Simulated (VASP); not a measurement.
# Ba2N: accuracy against cost in the precision settings and smearing, part 2 of 4

Aim: find what the precision settings and smearing change for Ba2N, and what they cost. The series runs use LDA. The start is a cell from a database of measured crystal structures.

VASP 6.6.1; LDA; plane waves and PAW (Ba_sv, N).

Still holding for the runs below: This run has no spin polarisation. Its electron count is odd, so without a moment it is a metal by construction. The k-mesh is coarse for a metal.

So far. Step 5 (Precision settings: PREC = Single): Against the first of the series the energy moves by +0.05 meV an atom while the pressure stays within 0.01 GPa, after 15 cycles in 9.4 s. Step 6 (Precision settings: PREC = Accurate): Against the first of the series the energy moves by +0.12 meV an atom while the pressure stays within 0.01 GPa, after 15 cycles in 11 s.

### 7. Precision settings: LREAL = Auto

INCAR

```
SYSTEM = Ba2N
PREC = Accurate
ENCUT = 520
EDIFF = 1E-06
NELM = 100
ISMEAR = -1
SIGMA = 0.05
LREAL = Auto
ALGO = Normal
GGA = CA
NBANDS = 18
LORBIT = 11
LWAVE = .FALSE.
LCHARG = .FALSE.
KPAR = 4
ISIF = 2
```

POSCAR

```
Ba2N
1.0
   -4.0290000000      0.0000000000      0.0000000000
    2.0145000000     -3.4892163519      0.0000000000
    2.0145000000      1.1630721173      7.4750000000
Ba N
2 1
Direct
    0.5329400000      0.2664700000      0.7994100000
    0.4670600000      0.7335300000      0.2005900000
    0.0000000000      0.0000000000      0.0000000000
```

KPOINTS

```
Automatic mesh
0
Gamma
7 7 7
0 0 0
```

The projector-augmented-wave data sets are Ba_sv and N (PBE family, release 64).

Run with:

```
mpirun -np 4 vasp_std
```

Output:

```text
[banner, memory and clock lines left out]
running    4 mpi-ranks, on    1 nodes
[...]
|                                                                             |
|               ----> ADVICE to this user running VASP <----                  |
|                                                                             |
|     You have a (more or less) 'small supercell' and for smaller cells       |
|     it is recommended to use the reciprocal-space projection scheme!        |
|     The real-space optimization is not efficient for small cells and it     |
|     is also less accurate ...                                               |
|     Therefore, set LREAL=.FALSE. in the INCAR file.                         |
|                                                                             |

 [... a notice as in an earlier step ...]

 LDA part: xc-table for (Slater(with rela. corr.)+CA(PZ))
 , standard interpolation
 POSCAR, INCAR and KPOINTS ok, starting setup
[...]
entering main loop
       N       E                     dE             d eps       ncg     rms          rms(c)
DAV:   1     0.165794048790E+03    0.16579E+03   -0.10726E+04  1584   0.117E+03
DAV:   2    -0.824319602103E+01   -0.17404E+03   -0.17050E+03  2180   0.232E+02
DAV:   3    -0.206752519176E+02   -0.12432E+02   -0.12321E+02  2082   0.673E+01
DAV:   4    -0.210810357288E+02   -0.40578E+00   -0.40336E+00  2544   0.101E+01
[...]
DAV:  13    -0.151712134698E+02   -0.70419E-05   -0.48779E-05  1968   0.362E-02    0.748E-03
DAV:  14    -0.151712114021E+02    0.20677E-05   -0.11260E-05  1868   0.169E-02    0.314E-03
DAV:  15    -0.151712114783E+02   -0.76165E-07   -0.26085E-06  1420   0.675E-03
   1 F= -.15171211E+02 E0= -.15162598E+02  d E =-.172273E-01
```

The job ended after 14 s (4 MPI ranks of Intel Xeon 6975P-C (Granite Rapids), shared host; peak memory 0.84 GiB).

OUTCAR, selected parts (step 7):

```text
  Total       -1.6993598     -1.6993598     -1.0893558      0.0000000      0.0000000      0.0000000
  in kB      -25.9095315    -25.9095315    -16.6090185      0.0000000      0.0000000      0.0000000
  external PRESSURE =     -22.8093605 kB  Pullay stress =       0.0000000 kB

 POSITION                                       TOTAL-FORCE (eV/Angst)
 -----------------------------------------------------------------------------------
      0.00000      0.00000      5.97559        -0.000000      0.000000      0.324507
      0.00000     -2.32614      1.49941         0.000000     -0.000000     -0.324507
      0.00000      0.00000      0.00000        -0.000000      0.000000      0.000000
 -----------------------------------------------------------------------------------
    total drift:                               -0.000000     -0.000000     -0.000000

  FREE ENERGIE OF THE ION-ELECTRON SYSTEM (eV)
  ---------------------------------------------------
  free  energy   TOTEN  =       -15.1712114783 eV

  energy  without entropy=      -15.1539842056  energy(sigma->0) =      -15.16259784

[... 2 parts as in an earlier step ...]

[... 1 further part left out ...]
[key lines of the parts left out:]
E-fermi :   2.3859
```

Against PREC = Accurate, on which this run builds, the energy moves by -0.01 meV an atom while the pressure stays within 0.01 GPa, after 15 cycles in 14 s.

### 8. Precision settings: ADDGRID on

Edit INCAR of step 7 so:

```diff
@@ -7,3 +7,3 @@
 SIGMA = 0.05
-LREAL = Auto
+LREAL = .FALSE.
 ALGO = Normal
@@ -16 +16,2 @@
 ISIF = 2
+ADDGRID = .TRUE.
```

POSCAR is that of step 7.

KPOINTS is that of step 7.

Run with:

```
mpirun -np 4 vasp_std
```

Output:

```text
[... set-up lines as in an earlier step ...]
 entering main loop
       N       E                     dE             d eps       ncg     rms          rms(c)
DAV:   1     0.165793671695E+03    0.16579E+03   -0.10726E+04  1584   0.117E+03
DAV:   2    -0.824299777073E+01   -0.17404E+03   -0.17050E+03  2180   0.232E+02
DAV:   3    -0.206750928869E+02   -0.12432E+02   -0.12321E+02  2082   0.673E+01
DAV:   4    -0.210808792936E+02   -0.40579E+00   -0.40336E+00  2544   0.101E+01
[...]
DAV:  13    -0.151711875969E+02   -0.70444E-05   -0.48827E-05  1976   0.362E-02    0.749E-03
DAV:  14    -0.151711855280E+02    0.20689E-05   -0.11262E-05  1868   0.169E-02    0.314E-03
DAV:  15    -0.151711856038E+02   -0.75785E-07   -0.26095E-06  1412   0.675E-03
   1 F= -.15171186E+02 E0= -.15162572E+02  d E =-.172270E-01
```

Wall time 16 s (4 MPI ranks); peak memory 1.4 GiB.

From OUTCAR (step 8):

```text
  Total       -1.6999631     -1.6999631     -1.0897073      0.0000000      0.0000000      0.0000000
  in kB      -25.9187304    -25.9187304    -16.6143770      0.0000000      0.0000000      0.0000000
  external PRESSURE =     -22.8172793 kB  Pullay stress =       0.0000000 kB

 POSITION                                       TOTAL-FORCE (eV/Angst)
 -----------------------------------------------------------------------------------
      0.00000      0.00000      5.97559         0.000000     -0.000000      0.325334
      0.00000     -2.32614      1.49941        -0.000000     -0.000000     -0.325334
      0.00000      0.00000      0.00000        -0.000000      0.000000      0.000000
 -----------------------------------------------------------------------------------
    total drift:                               -0.000000     -0.000000     -0.000000

  FREE ENERGIE OF THE ION-ELECTRON SYSTEM (eV)
  ---------------------------------------------------
  free  energy   TOTEN  =       -15.1711856038 eV

  energy  without entropy=      -15.1539585961  energy(sigma->0) =      -15.16257210

[... 2 parts as in an earlier step ...]

[... 1 further part left out ...]
[key lines of the parts left out:]
E-fermi :   2.3859
```

Against PREC = Accurate, on which this run builds, the energy stays within 0.01 meV an atom and the pressure within 0.01 GPa, after 15 cycles in 16 s.

### 9. Precision settings: LASPH on

Edit INCAR of step 8 so:

```diff
@@ -16,2 +16,2 @@
 ISIF = 2
-ADDGRID = .TRUE.
+LASPH = .TRUE.
```

POSCAR is that of step 8.

KPOINTS is that of step 8.

Run with:

```
mpirun -np 4 vasp_std
```

Output:

```text
[... set-up lines as in an earlier step ...]
 entering main loop
       N       E                     dE             d eps       ncg     rms          rms(c)
[... 2 cycles as in an earlier step ...]
DAV:   3    -0.206750990708E+02   -0.12432E+02   -0.12321E+02  2082   0.673E+01
DAV:   4    -0.210808854715E+02   -0.40579E+00   -0.40336E+00  2544   0.101E+01
DAV:   5    -0.210840738645E+02   -0.31884E-02   -0.31868E-02  2014   0.930E-01    0.118E+01
DAV:   6    -0.160496440114E+02    0.50344E+01   -0.52978E+01  1834   0.281E+01    0.868E+00
[...]
DAV:  13    -0.151711938251E+02   -0.70458E-05   -0.48742E-05  1976   0.362E-02    0.748E-03
DAV:  14    -0.151711917586E+02    0.20664E-05   -0.11258E-05  1868   0.169E-02    0.314E-03
DAV:  15    -0.151711918347E+02   -0.76105E-07   -0.26026E-06  1412   0.674E-03
   1 F= -.15171192E+02 E0= -.15162578E+02  d E =-.172270E-01
```

Wall time 11 s (4 MPI ranks); peak memory 0.93 GiB; 41 s of CPU time.

Parts of OUTCAR (step 9):

```text
  Total       -1.6999320     -1.6999320     -1.0898311      0.0000000      0.0000000      0.0000000
  in kB      -25.9182550    -25.9182550    -16.6162658      0.0000000      0.0000000      0.0000000
  external PRESSURE =     -22.8175919 kB  Pullay stress =       0.0000000 kB

 POSITION                                       TOTAL-FORCE (eV/Angst)
 -----------------------------------------------------------------------------------
      0.00000      0.00000      5.97559         0.000000      0.000000      0.325356
      0.00000     -2.32614      1.49941        -0.000000     -0.000000     -0.325356
      0.00000      0.00000      0.00000         0.000000     -0.000000     -0.000000
 -----------------------------------------------------------------------------------
    total drift:                               -0.000000     -0.000000     -0.000000

  FREE ENERGIE OF THE ION-ELECTRON SYSTEM (eV)
  ---------------------------------------------------
  free  energy   TOTEN  =       -15.1711918347 eV

  energy  without entropy=      -15.1539648520  energy(sigma->0) =      -15.16257834

[... 2 parts as in an earlier step ...]

[... 1 further part left out ...]
[key lines of the parts left out:]
E-fermi :   2.3859
```

Against PREC = Accurate, on which this run builds, the energy stays within 0.01 meV an atom and the pressure within 0.01 GPa, after 15 cycles in 11 s.

### 10. The precision settings series as a table

This step: convergence of LDA results with the precision; plane waves and PAW (VASP 6.6.1).

This step runs nothing: it gathers the runs above.

Differences are taken from the run with PREC = Normal. Results of the series, by row:

| setting | status | energy less the reference (meV/atom) | pressure (GPa) | largest force difference (meV/Å) | SCF cycles | wall time (s) |
| --- | --- | --- | --- | --- | --- | --- |
| PREC = Low | converged | -0.1242 | -2.28 | 1.611 | 15 | 5 |
| PREC = Medium | converged | -0.04029 | -2.282 | 0.041 | 15 | 5 |
| PREC = Normal | converged | 0 | -2.282 | 0 | 15 | 5.4 |
| PREC = Single | converged | -0.07657 | -2.283 | 0.157 | 15 | 9.4 |
| PREC = Accurate | converged | -0.006883 | -2.282 | 0.097 | 15 | 11 |
| LREAL = Auto | converged | -0.01476 | -2.281 | 0.948 | 15 | 14.4 |
| ADDGRID = .TRUE. | converged | -0.006177 | -2.282 | 0.121 | 15 | 15.8 |
| LASPH = .TRUE. | converged | -0.008257 | -2.282 | 0.099 | 15 | 11 |

### 11. Smearing: ISMEAR = -1, SIGMA = 0.01

This step: LDA; plane waves and PAW (Ba_sv, N) (VASP 6.6.1).

Smearing steadies the sum over the Fermi surface at the price of an entropy term.

Edit INCAR of step 9 so:

```diff
@@ -6,3 +6,3 @@
 ISMEAR = -1
-SIGMA = 0.05
+SIGMA = 0.01
 LREAL = .FALSE.
@@ -16,2 +16 @@
 ISIF = 2
-LASPH = .TRUE.
```

POSCAR is that of step 9.

KPOINTS is that of step 9.

Run with:

```
mpirun -np 4 vasp_std
```

Output:

```text
[... set-up lines as in an earlier step ...]
 entering main loop
       N       E                     dE             d eps       ncg     rms          rms(c)
DAV:   1     0.165797618857E+03    0.16580E+03   -0.10726E+04  1584   0.117E+03
DAV:   2    -0.823018858202E+01   -0.17403E+03   -0.17050E+03  2180   0.232E+02
DAV:   3    -0.206601938670E+02   -0.12430E+02   -0.12322E+02  2082   0.673E+01
DAV:   4    -0.210664211220E+02   -0.40623E+00   -0.40147E+00  2544   0.101E+01
DAV:   5    -0.210696060118E+02   -0.31849E-02   -0.31834E-02  2014   0.930E-01    0.118E+01
DAV:   6    -0.160381818166E+02    0.50314E+01   -0.53045E+01  1834   0.281E+01    0.866E+00
DAV:   7    -0.153388167106E+02    0.69937E+00   -0.63130E+00  1742   0.108E+01    0.281E+00
DAV:   8    -0.151680445327E+02    0.17077E+00   -0.72607E-01  1740   0.426E+00    0.110E+00
DAV:   9    -0.151627760967E+02    0.52684E-02   -0.53146E-02  2246   0.103E+00    0.550E-01
DAV:  10    -0.151642903246E+02   -0.15142E-02   -0.38073E-02  1788   0.833E-01    0.222E-01
DAV:  11    -0.151622650434E+02    0.20253E-02   -0.11729E-02  1972   0.434E-01    0.731E-02
DAV:  12    -0.151622598971E+02    0.51462E-05   -0.87034E-04  2028   0.167E-01    0.213E-02
DAV:  13    -0.151622610225E+02   -0.11254E-05   -0.82773E-05  1980   0.423E-02    0.833E-03
DAV:  14    -0.151622615684E+02   -0.54594E-06   -0.31956E-05  1912   0.207E-02    0.672E-03
DAV:  15    -0.151622607083E+02    0.86018E-06   -0.19831E-05  1470   0.158E-02    0.319E-03
DAV:  16    -0.151622604284E+02    0.27981E-06   -0.22230E-06  1322   0.666E-03
   1 F= -.15162260E+02 E0= -.15161722E+02  d E =-.107642E-02
```

Run time: 10 s. Hardware: 4 MPI ranks; peak memory 0.92 GiB; 39 s of CPU time.

Parts of OUTCAR (step 11):

```text
   NELECT =      25.0000    total number of electrons

 E-fermi :   2.4128

 k-point     1 :       0.0000    0.0000    0.0000
  band No.  band energies     occupation
    ...
      9      -8.5956      2.00000
     10      -0.4476      2.00000
     11       0.4420      2.00000
     12       0.4420      2.00000
     13       0.8127      2.00000
     14       4.0081      0.00000
     15       4.4268      0.00000
     16       4.7315      0.00000
     17       4.7315      0.00000
     18       6.5188      0.00000

  Total       -1.7691029     -1.7691029     -1.0978585      0.0000000      0.0000000      0.0000000
  in kB      -26.9728801    -26.9728801    -16.7386567      0.0000000      0.0000000      0.0000000
  external PRESSURE =     -23.5614723 kB  Pullay stress =       0.0000000 kB

 POSITION                                       TOTAL-FORCE (eV/Angst)
 -----------------------------------------------------------------------------------
      0.00000      0.00000      5.97559         0.000000     -0.000000      0.333922
      0.00000     -2.32614      1.49941        -0.000000      0.000000     -0.333922
      0.00000      0.00000      0.00000        -0.000000      0.000000      0.000000
 -----------------------------------------------------------------------------------
    total drift:                               -0.000000     -0.000000     -0.000000

  FREE ENERGIE OF THE ION-ELECTRON SYSTEM (eV)
  ---------------------------------------------------
  free  energy   TOTEN  =       -15.1622604284 eV

  energy  without entropy=      -15.1611840067  energy(sigma->0) =      -15.16172222

[... 7 parts as in an earlier step ...]

[... 10 further parts left out ...]
```

This step gave:

| Property | Result |
| --- | --- |
| SCF cycles | 16 |
| free energy (TOTEN) | -15.16 eV |
| Fermi energy | 2.413 eV |
| pressure | -2.356 GPa |

The series starts at -5.0539 eV an atom and -2.36 GPa, after 16 cycles in 10 s. The entropy term T·S comes to 0.36 meV an atom in size.

### 12. Smearing: ISMEAR = -1, SIGMA = 0.05

Edit INCAR of step 11 so:

```diff
@@ -6,3 +6,3 @@
 ISMEAR = -1
-SIGMA = 0.01
+SIGMA = 0.05
 LREAL = .FALSE.
```

POSCAR is that of step 11.

KPOINTS is that of step 11.

Run with:

```
mpirun -np 4 vasp_std
```

Output:

```text
[... set-up lines as in an earlier step ...]
 entering main loop
       N       E                     dE             d eps       ncg     rms          rms(c)
[... 15 cycles as in an earlier step ...]
   1 F= -.15171188E+02 E0= -.15162574E+02  d E =-.172270E-01
```

Wall time 9.8 s (4 MPI ranks); peak memory 0.91 GiB; 37 s of CPU time.

From OUTCAR (step 12):

```text
[... 6 parts as in an earlier step ...]

[... 1 further part left out ...]
[key lines of the parts left out:]
E-fermi :   2.3859
```

Against the run before the energy at zero width moves by -0.28 meV an atom and the pressure by +0.07 GPa, after 15 cycles in 9.8 s. The entropy term T·S comes to 5.74 meV an atom in size.

### 13. Smearing: ISMEAR = -1, SIGMA = 0.1

Edit INCAR of step 12 so:

```diff
@@ -6,3 +6,3 @@
 ISMEAR = -1
-SIGMA = 0.05
+SIGMA = 0.1
 LREAL = .FALSE.
```

POSCAR is that of step 12.

KPOINTS is that of step 12.

Run with:

```
mpirun -np 4 vasp_std
```

Output:

```text
[... set-up lines as in an earlier step ...]
 entering main loop
       N       E                     dE             d eps       ncg     rms          rms(c)
DAV:   1     0.165781321077E+03    0.16578E+03   -0.10726E+04  1584   0.117E+03
DAV:   2    -0.827385529594E+01   -0.17406E+03   -0.17048E+03  2180   0.232E+02
DAV:   3    -0.207110969956E+02   -0.12437E+02   -0.12330E+02  2082   0.673E+01
DAV:   4    -0.211159914484E+02   -0.40489E+00   -0.40276E+00  2544   0.101E+01
[...]
DAV:  12    -0.151949406636E+02    0.14417E-03   -0.14899E-03  1972   0.173E-01    0.140E-02
DAV:  13    -0.151949423714E+02   -0.17078E-05   -0.79128E-05  1988   0.442E-02    0.454E-03
DAV:  14    -0.151949424866E+02   -0.11514E-06   -0.53877E-06  1888   0.137E-02
   1 F= -.15194942E+02 E0= -.15164992E+02  d E =-.599018E-01
```

Elapsed: 9.6 s, on 4 MPI ranks; peak memory 0.92 GiB; 36 s of CPU time.

Parts of OUTCAR (step 13):

```text
  Total       -1.6642608     -1.6642608     -1.1186508     -0.0000000      0.0000000      0.0000000
  in kB      -25.3743897    -25.3743897    -17.0556687     -0.0000000      0.0000000      0.0000000
  external PRESSURE =     -22.6014827 kB  Pullay stress =       0.0000000 kB

 POSITION                                       TOTAL-FORCE (eV/Angst)
 -----------------------------------------------------------------------------------
      0.00000      0.00000      5.97559         0.000000     -0.000000      0.321746
      0.00000     -2.32614      1.49941        -0.000000      0.000000     -0.321746
      0.00000      0.00000      0.00000         0.000000      0.000000      0.000000
 -----------------------------------------------------------------------------------
    total drift:                               -0.000000     -0.000000     -0.000000

  FREE ENERGIE OF THE ION-ELECTRON SYSTEM (eV)
  ---------------------------------------------------
  free  energy   TOTEN  =       -15.1949424866 eV

  energy  without entropy=      -15.1350407259  energy(sigma->0) =      -15.16499161

[... 2 parts as in an earlier step ...]

[... 1 further part left out ...]
[key lines of the parts left out:]
E-fermi :   2.3551
```

Against the run before the energy at zero width moves by -0.81 meV an atom and the pressure by +0.02 GPa, after 14 cycles in 9.6 s. The entropy term T·S comes to 19.97 meV an atom in size.

### 14. Smearing: ISMEAR = -1, SIGMA = 0.2

Edit INCAR of step 13 so:

```diff
@@ -6,3 +6,3 @@
 ISMEAR = -1
-SIGMA = 0.1
+SIGMA = 0.2
 LREAL = .FALSE.
```

POSCAR is that of step 13.

KPOINTS is that of step 13.

Run with:

```
mpirun -np 4 vasp_std
```

Output:

```text
[... set-up lines as in an earlier step ...]
 entering main loop
       N       E                     dE             d eps       ncg     rms          rms(c)
DAV:   1     0.165725545620E+03    0.16573E+03   -0.10726E+04  1584   0.117E+03
DAV:   2    -0.837234785180E+01   -0.17410E+03   -0.17044E+03  2180   0.232E+02
DAV:   3    -0.208237852676E+02   -0.12451E+02   -0.12349E+02  2082   0.674E+01
DAV:   4    -0.212284042091E+02   -0.40462E+00   -0.40225E+00  2544   0.101E+01
[...]
DAV:  13    -0.152794755416E+02    0.30486E-04   -0.33515E-04  1924   0.710E-02    0.569E-03
DAV:  14    -0.152794761517E+02   -0.61010E-06   -0.15489E-05  1848   0.226E-02    0.453E-03
DAV:  15    -0.152794764516E+02   -0.29997E-06   -0.93047E-06  1530   0.105E-02
   1 F= -.15279476E+02 E0= -.15169926E+02  d E =-.219100E+00
```

The job ended after 10 s (4 MPI ranks; peak memory 0.92 GiB).

OUTCAR, selected parts (step 14):

```text
  Total       -1.6221471     -1.6221471     -1.1603823      0.0000000      0.0000000      0.0000000
  in kB      -24.7322968    -24.7322968    -17.6919338      0.0000000      0.0000000      0.0000000
  external PRESSURE =     -22.3855091 kB  Pullay stress =       0.0000000 kB

 POSITION                                       TOTAL-FORCE (eV/Angst)
 -----------------------------------------------------------------------------------
      0.00000      0.00000      5.97559         0.000000     -0.000000      0.321410
      0.00000     -2.32614      1.49941        -0.000000      0.000000     -0.321410
      0.00000      0.00000      0.00000         0.000000      0.000000      0.000000
 -----------------------------------------------------------------------------------
    total drift:                               -0.000000     -0.000000     -0.000000

  FREE ENERGIE OF THE ION-ELECTRON SYSTEM (eV)
  ---------------------------------------------------
  free  energy   TOTEN  =       -15.2794764516 eV

  energy  without entropy=      -15.0603760790  energy(sigma->0) =      -15.16992627

[... 2 parts as in an earlier step ...]

[... 1 further part left out ...]
[key lines of the parts left out:]
E-fermi :   2.2917
```

Against the run before the energy at zero width moves by -1.64 meV an atom and the pressure by +0.02 GPa, after 15 cycles in 10 s. The entropy term T·S comes to 73.03 meV an atom in size.

(Part 2 of 4 ends here.)

[Lines on the potential files, build, host, timing and source positions are cut from VASP's logs without a mark.]

[Logs are printed without paths, hosts, clocks, repeated set-up lines and the standing remarks that a program may print on its own settings, such as how far it seeks lower states.]

[Hosts, paths, dates, database ids (printed as entryN), source tags and the programs' standing remarks are cut or masked in the printed files.]

[A measured line is paired with the nearest computed mode of its activity, which favours agreement.]

[In band tables of VASP the shares of atoms and orbitals are scaled to a sum of 1 inside the atoms' spheres.]
